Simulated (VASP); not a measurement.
# YSn3 (Fm-3m) in VASP: notebook

Runs on YSn3. Level: r2SCAN. Tasks: single point.

All numbers are computed with VASP 6.6.1; they aren't measurements. Logs are shortened: lines on timing, memory, paths and dates and some standing lists are left out, and cuts for length are marked.

## (1) The cell of the first run

It takes space group Fm-3m (No. 225, cubic). Conventional cell: a = 7.066 Å, b = 7.066 Å, c = 7.066 Å, α = 90.00°, β = 90.00°, γ = 90.00°. Y (site symmetry m-3m) has 14 Sn at 3.06 to 3.53 Å within 4.0 Å. Sn (site symmetry m-3m) has 8 Sn at 3.06 Å and 6 Y at 3.53 Å within 4.0 Å. Within 4.0 Å of Sn (site symmetry -43m) lie 4 Y at 3.06 Å and 10 Sn at 3.06 to 3.53 Å.

## (2) Single point, r2SCAN

POSCAR reads:

```
YSn3
1.0
    0.0000000000      3.5331199552      3.5331199552
    3.5331199552      0.0000000000      3.5331199552
    3.5331199552      3.5331199552      0.0000000000
Y Sn
1 3
Direct
    0.0000000000      0.0000000000      0.0000000000
    0.5000000000      0.5000000000      0.5000000000
    0.2500000000      0.2500000000      0.2500000000
    0.7500000000      0.7500000000      0.7500000000
```

INCAR.step1 reads:

```
ALGO = Normal ; EDIFF = 1E-4
ENCUT = 520 ; GGA = PE
ISMEAR = -1 ; LASPH = T
LCHARG = F ; LREAL = F
LWAVE = T ; NBANDS = 34
NELM = 100 ; PREC = Accurate
SIGMA = 0.1
```

INCAR.step2 reads:

```
ALGO = Normal ; EDIFF = 1E-6
ENCUT = 520 ; ISIF = 2
ISMEAR = -1 ; ISTART = 1
LASPH = T ; LCHARG = F
LMIXTAU = T ; LREAL = F
LWAVE = F ; METAGGA = R2SCAN
NBANDS = 34 ; NELM = 100
PREC = Accurate ; SIGMA = 0.1
```

KPOINTS reads:

```
k-points
0
Gamma
  5 5 5
```

Potentials or basis: VASP PAW PBE potentials, release 64 (Y_sv, Sn_d).

On the command line:

```
$ cat potpaw_PBE.64/Y_sv/POTCAR potpaw_PBE.64/Sn_d/POTCAR > POTCAR
$ cp INCAR.step1 INCAR
$ mpirun -np 1 vasp_std > vasp.out
$ cp INCAR.step2 INCAR
$ mpirun -np 1 vasp_std > vasp.out
```

OUTCAR:

```text
EDIFF = 1E-6
   ENCUT = 520
   ISIF = 2
   ISMEAR = -1
   ISTART = 1
   LASPH = T
   LREAL = F
   METAGGA = R2SCAN
   NELM = 100
   PREC = Accurate

 ion  position               nearest neighbor table
   1  0.000  0.000  0.000-   4 3.06   4 3.06   4 3.06   3 3.06   4 3.06   3 3.06   3 3.06   3 3.06
                             2 3.53   2 3.53   2 3.53   2 3.53   2 3.53   2 3.53
   2  0.500  0.500  0.500-   3 3.06   3 3.06   3 3.06   3 3.06   4 3.06   4 3.06   4 3.06   4 3.06
                             1 3.53   1 3.53   1 3.53   1 3.53   1 3.53   1 3.53
   3  0.250  0.250  0.250-   1 3.06   1 3.06   1 3.06   1 3.06   2 3.06   2 3.06   2 3.06   2 3.06
                             4 3.53   4 3.53   4 3.53   4 3.53   4 3.53   4 3.53
   4  0.750  0.750  0.750-   2 3.06   2 3.06   2 3.06   1 3.06   2 3.06   1 3.06   1 3.06   1 3.06
                             3 3.53   3 3.53   3 3.53   3 3.53   3 3.53   3 3.53

  LATTYP: Found a face centered cubic cell.
 ALAT       =     7.0662399104

  Lattice vectors:

 A1 = (   0.0000000000,   3.5331199552,   3.5331199552)
 A2 = (   3.5331199552,   0.0000000000,   3.5331199552)
 A3 = (   3.5331199552,   3.5331199552,   0.0000000000)

Analysis of symmetry for initial positions (statically):
=====================================================================
 Subroutine PRICEL returns:
 Original cell was already a primitive cell.

 Routine SETGRP: Setting up the symmetry group for a
 face centered cubic supercell.

 Subroutine GETGRP returns: Found 48 space group operations
 (whereof 48 operations were pure point group operations)
 out of a pool of 48 trial point group operations.

The static configuration has the point symmetry O_h .

Analysis of symmetry for dynamics (positions and initial velocities):
=====================================================================
 Subroutine PRICEL returns:
 Original cell was already a primitive cell.

 Routine SETGRP: Setting up the symmetry group for a
 face centered cubic supercell.

 Subroutine GETGRP returns: Found 48 space group operations
 (whereof 48 operations were pure point group operations)
 out of a pool of 48 trial point group operations.

The dynamic configuration has the point symmetry O_h .

 Subroutine INISYM returns: Found 48 space group operations
 (whereof 48 operations are pure point group operations),
 and found     1 'primitive' translations

----------------------------------------------------------------------------------------

                                     Primitive cell

  volume of cell :      88.2074

  direct lattice vectors                    reciprocal lattice vectors
     0.000000000  3.533119955  3.533119955    -0.141517980  0.141517980  0.141517980
     3.533119955  0.000000000  3.533119955     0.141517980 -0.141517980  0.141517980
     3.533119955  3.533119955  0.000000000     0.141517980  0.141517980 -0.141517980

  length of vectors
     4.996586158  4.996586158  4.996586158     0.245116332  0.245116332  0.245116332

  position of ions in fractional coordinates (direct lattice)
     0.000000000  0.000000000  0.000000000
     0.500000000  0.500000000  0.500000000
     0.250000000  0.250000000  0.250000000
     0.750000000  0.750000000  0.750000000

  ion indices of the primitive-cell ions
   primitive index   ion index
                 1           1
                 2           2
                 3           3
                 4           4

----------------------------------------------------------------------------------------

 KPOINTS: k-points

Automatic generation of k-mesh.
 Grid dimensions read from file:
 generate k-points for:    5    5    5

 Generating k-lattice:

  Cartesian coordinates                     Fractional coordinates (reciprocal lattice)
    -0.028303596  0.028303596  0.028303596     0.200000000  0.000000000  0.000000000
     0.028303596 -0.028303596  0.028303596     0.000000000  0.200000000  0.000000000
     0.028303596  0.028303596 -0.028303596     0.000000000  0.000000000  0.200000000

  Length of vectors
     0.049023266  0.049023266  0.049023266

  Shift w.r.t. Gamma in fractional coordinates (k-lattice)
     0.000000000  0.000000000  0.000000000

 Subroutine IBZKPT returns following result:
 ===========================================

 Found     10 irreducible k-points:

 Following reciprocal coordinates:
            Coordinates               Weight
  0.000000  0.000000  0.000000      1.000000
  0.200000  0.000000  0.000000      8.000000
  0.400000  0.000000  0.000000      8.000000
  0.200000  0.200000  0.000000      6.000000
  0.400000  0.200000  0.000000     24.000000
 -0.400000  0.200000  0.000000     24.000000
 -0.200000  0.200000  0.000000     12.000000
  0.400000  0.400000  0.000000      6.000000
 -0.400000  0.400000  0.000000     12.000000
 -0.400000  0.400000  0.200000     24.000000
   k-points           NKPTS =     10   k-points in BZ     NKDIM =     10   number of bands    NBANDS=     34
   number of dos      NEDOS =    301   number of ions     NIONS =      4
   total plane-waves  NPLWV =  64000
   dimension x,y,z NGX =    40 NGY =   40 NGZ =   40
   dimension x,y,z NGXF=    80 NGYF=   80 NGZF=   80
   ions per type =               1   3
   NGX,Y,Z   is equivalent  to a cutoff of  13.31, 13.31, 13.31 a.u.
   NGXF,Y,Z  is equivalent  to a cutoff of  26.62, 26.62, 26.62 a.u.
 SYSTEM =  unknown system
   PREC   = accura    normal or accurate (medium, high low for compatibility)
   ISTART =      1    job   : 0-new  1-cont  2-samecut
   ICHARG =      0    charge: 1-file 2-atom 10-const
   ISPIN  =      1    spin polarized calculation?
   LNONCOLLINEAR =      F non collinear calculations
   LSORBIT =      F    spin-orbit coupling
   LASPH  =      T    aspherical Exc in radial PAW
   ENCUT  =  520.0 eV  38.22 Ry    6.18 a.u.   9.29  9.29  9.29*2*pi/ulx,y,z
   NELM   =    100;   NELMIN=  2; NELMDL=  0     # of ELM steps
   EDIFF  = 0.1E-05   stopping-criterion for ELM
   LREAL  =      F    real-space projection
   EDIFFG = 0.1E-04   stopping-criterion for IOM
   NSW    =      0    number of steps for IOM
   IBRION =     -1    ionic relax: 0-MD 1-quasi-New 2-CG
   NFREE  =      0    steps in history (QN), initial steepest desc. (CG)
   ISIF   =      2    stress and relaxation
   ISYM   =      2    0-nonsym 1-usesym 2-fastsym
   POTIM  = 0.5000    time-step for ionic-motion
   TEBEG  =    0.0;   TEEND  =   0.0 temperature during run
   PSTRESS=    0.0 pullay stress
   NELECT =      53.0000    total number of electrons
   NUPDOWN=      -1.0000    fix difference up-down
   EMIN   =  10.00;   EMAX   =-10.00  energy-range for DOS
   EFERMI =   0.00;   METHOD = LEGACY
   ISMEAR =    -1;   SIGMA  =   0.10  broadening in eV -4-tet -1-fermi 0-gaus
   EFERMI_NEDOS =   21; number of points for ismear=-14 and -15
   IALGO  =     38    algorithm
   IMIX   =      4    mixing-type and parameters
     AMIX     =   0.40;   BMIX     =  1.00
     AMIX_MAG =   1.60;   BMIX_MAG =  1.00
  volume/ion in A,a.u.               =      22.05       148.81
  Fermi-wavevector in a.u.,A,eV,Ry     =   1.381439  2.610541 25.965004  1.908374
  Thomas-Fermi vector in A             =   2.506223
   LORBIT       =      0    0 simple, 1 ext, 2 COOP (PROOUT), +10 PAW based schemes
   METAGGA = R2SCAN    functional components
   LHFCALC =     F    Hartree Fock is set to
   AEXX    =    0.0000 exact exchange contribution
   IVDW    =     0    specifies the selected vdW correction
   LEPSILON=     F    determine dielectric tensor
   LRPA    =     F    only Hartree local field effects (RPA)
 non-spin polarized calculation
  energy-cutoff  :      520.00
  volume of cell :       88.21
 maximum number of plane-waves:      2421
 NGX is ok and might be reduce to    40
   NGX = 19   NGY = 19   NGZ = 19

 number of electron      53.0000005 magnetization

 Free energy of the ion-electron system (eV)
  ---------------------------------------------------
  ext. energy  EPLUGINS =         0.00000000
  ---------------------------------------------------
  free energy    TOTEN  =       -93.87189610 eV

  energy without entropy =      -93.76975257  energy(sigma->0) =      -93.82082434

 E-fermi :   9.7471     XC(G=0): -12.3035

 val. band max:        9.7439807455   @ k =   0.4000   0.2000   0.0000
 cond. band min:       9.7800899447   @ k =   0.2000   0.2000   0.0000
 fundamental gap:      0.0361091992
 Fermi energy:         9.7470834855

 k-point     1 :       0.0000    0.0000    0.0000
  band No.  band energies     occupation
      1     -34.6572      2.00000
      2     -14.1972      2.00000
      3     -14.1972      2.00000
      4     -14.1972      2.00000
      5     -12.7301      2.00000
      6     -12.7301      2.00000
[... 26 lines left out ...]
     33      12.4523      0.00000
     34      15.8983      0.00000

 k-point     2 :       0.2000    0.0000    0.0000
  band No.  band energies     occupation
      1     -34.6568      2.00000
      2     -14.1960      2.00000
      3     -14.1960      2.00000
      4     -14.1890      2.00000
      5     -12.7369      2.00000
      6     -12.7369      2.00000
[... 26 lines left out ...]
     33      12.1663      0.00000
     34      16.0435      0.00000

 k-point     3 :       0.4000    0.0000    0.0000
  band No.  band energies     occupation
      1     -34.6562      2.00000
      2     -14.1937      2.00000
      3     -14.1937      2.00000
      4     -14.1758      2.00000
      5     -12.7491      2.00000
      6     -12.7491      2.00000
[... 26 lines left out ...]
     33      14.4467      0.00000
     34      15.8420      0.00000
[... 186 lines left out ...]
 k-point     9 :      -0.4000    0.4000    0.0000
  band No.  band energies     occupation
      1     -34.6558      2.00000
      2     -14.1784      2.00000
      3     -14.1765      2.00000
      4     -14.1719      2.00000
      5     -12.7702      2.00000
      6     -12.7584      2.00000
[... 26 lines left out ...]
     33      14.7167      0.00000
     34      14.8735      0.00000

 k-point    10 :      -0.4000    0.4000    0.2000
  band No.  band energies     occupation
      1     -34.6558      2.00000
      2     -14.1837      2.00000
      3     -14.1756      2.00000
      4     -14.1755      2.00000
      5     -12.7650      2.00000
      6     -12.7504      2.00000
[... 26 lines left out ...]
     33      14.5838      0.00000
     34      15.0251      0.00000

------------------------ aborting loop because EDIFF is reached ----------------------------------------

  FORCE on cell =-STRESS in cart. coord.  units (eV):
  Direction    XX          YY          ZZ          XY          YZ          ZX
  --------------------------------------------------------------------------------------
  -------------------------------------------------------------------------------------
  Total       11.0358887     11.0358887     11.0358887      0.0000000      0.0000000      0.0000000
  in kB      200.4530871    200.4530871    200.4530871      0.0000000      0.0000000      0.0000000
  external PRESSURE =     200.4530871 kB  Pullay stress =       0.0000000 kB

 VOLUME and BASIS-vectors are now :
 -----------------------------------------------------------------------------
  energy-cutoff  :      520.00
  volume of cell :       88.21
      direct lattice vectors                 reciprocal lattice vectors
     0.000000000  3.533119955  3.533119955    -0.141517980  0.141517980  0.141517980
     3.533119955  0.000000000  3.533119955     0.141517980 -0.141517980  0.141517980
     3.533119955  3.533119955  0.000000000     0.141517980  0.141517980 -0.141517980

 POSITION                                       TOTAL-FORCE (eV/Angst)
 -----------------------------------------------------------------------------------
      0.00000      0.00000      0.00000         0.000000      0.000000      0.000000
      3.53312      3.53312      3.53312         0.000000      0.000000      0.000000
      1.76656      1.76656      1.76656        -0.000000     -0.000000     -0.000000
      5.29968      5.29968      5.29968         0.000000      0.000000     -0.000000
 -----------------------------------------------------------------------------------
    total drift:                               -0.000000     -0.000000      0.000000

  FREE ENERGIE OF THE ION-ELECTRON SYSTEM (eV)
  ---------------------------------------------------
  free  energy   TOTEN  =       -93.8718960992 eV

  energy  without entropy=      -93.7697525744  energy(sigma->0) =      -93.82082434
```

It took 76 s on 1 thread of Intel Xeon 6975P-C (Granite Rapids), shared host; peak memory 0.28 GiB.

Results:

```yaml
Free_energy: -93.8719 eV
Pressure: 20.0 GPa
Band_gap_on_the_k_mesh: zero (an odd number of electrons rules out a gap without spin polarisation)
```

Caveat: the cell stands under pressure; the PAW data sets were made with another functional, which shifts forces and pressure a little; spin-orbit coupling is left out, which moves the levels of the heavy elements.

[end of part 1 of 2]

The gap in the log of VASP goes by the Fermi energy; the results here count the filled bands.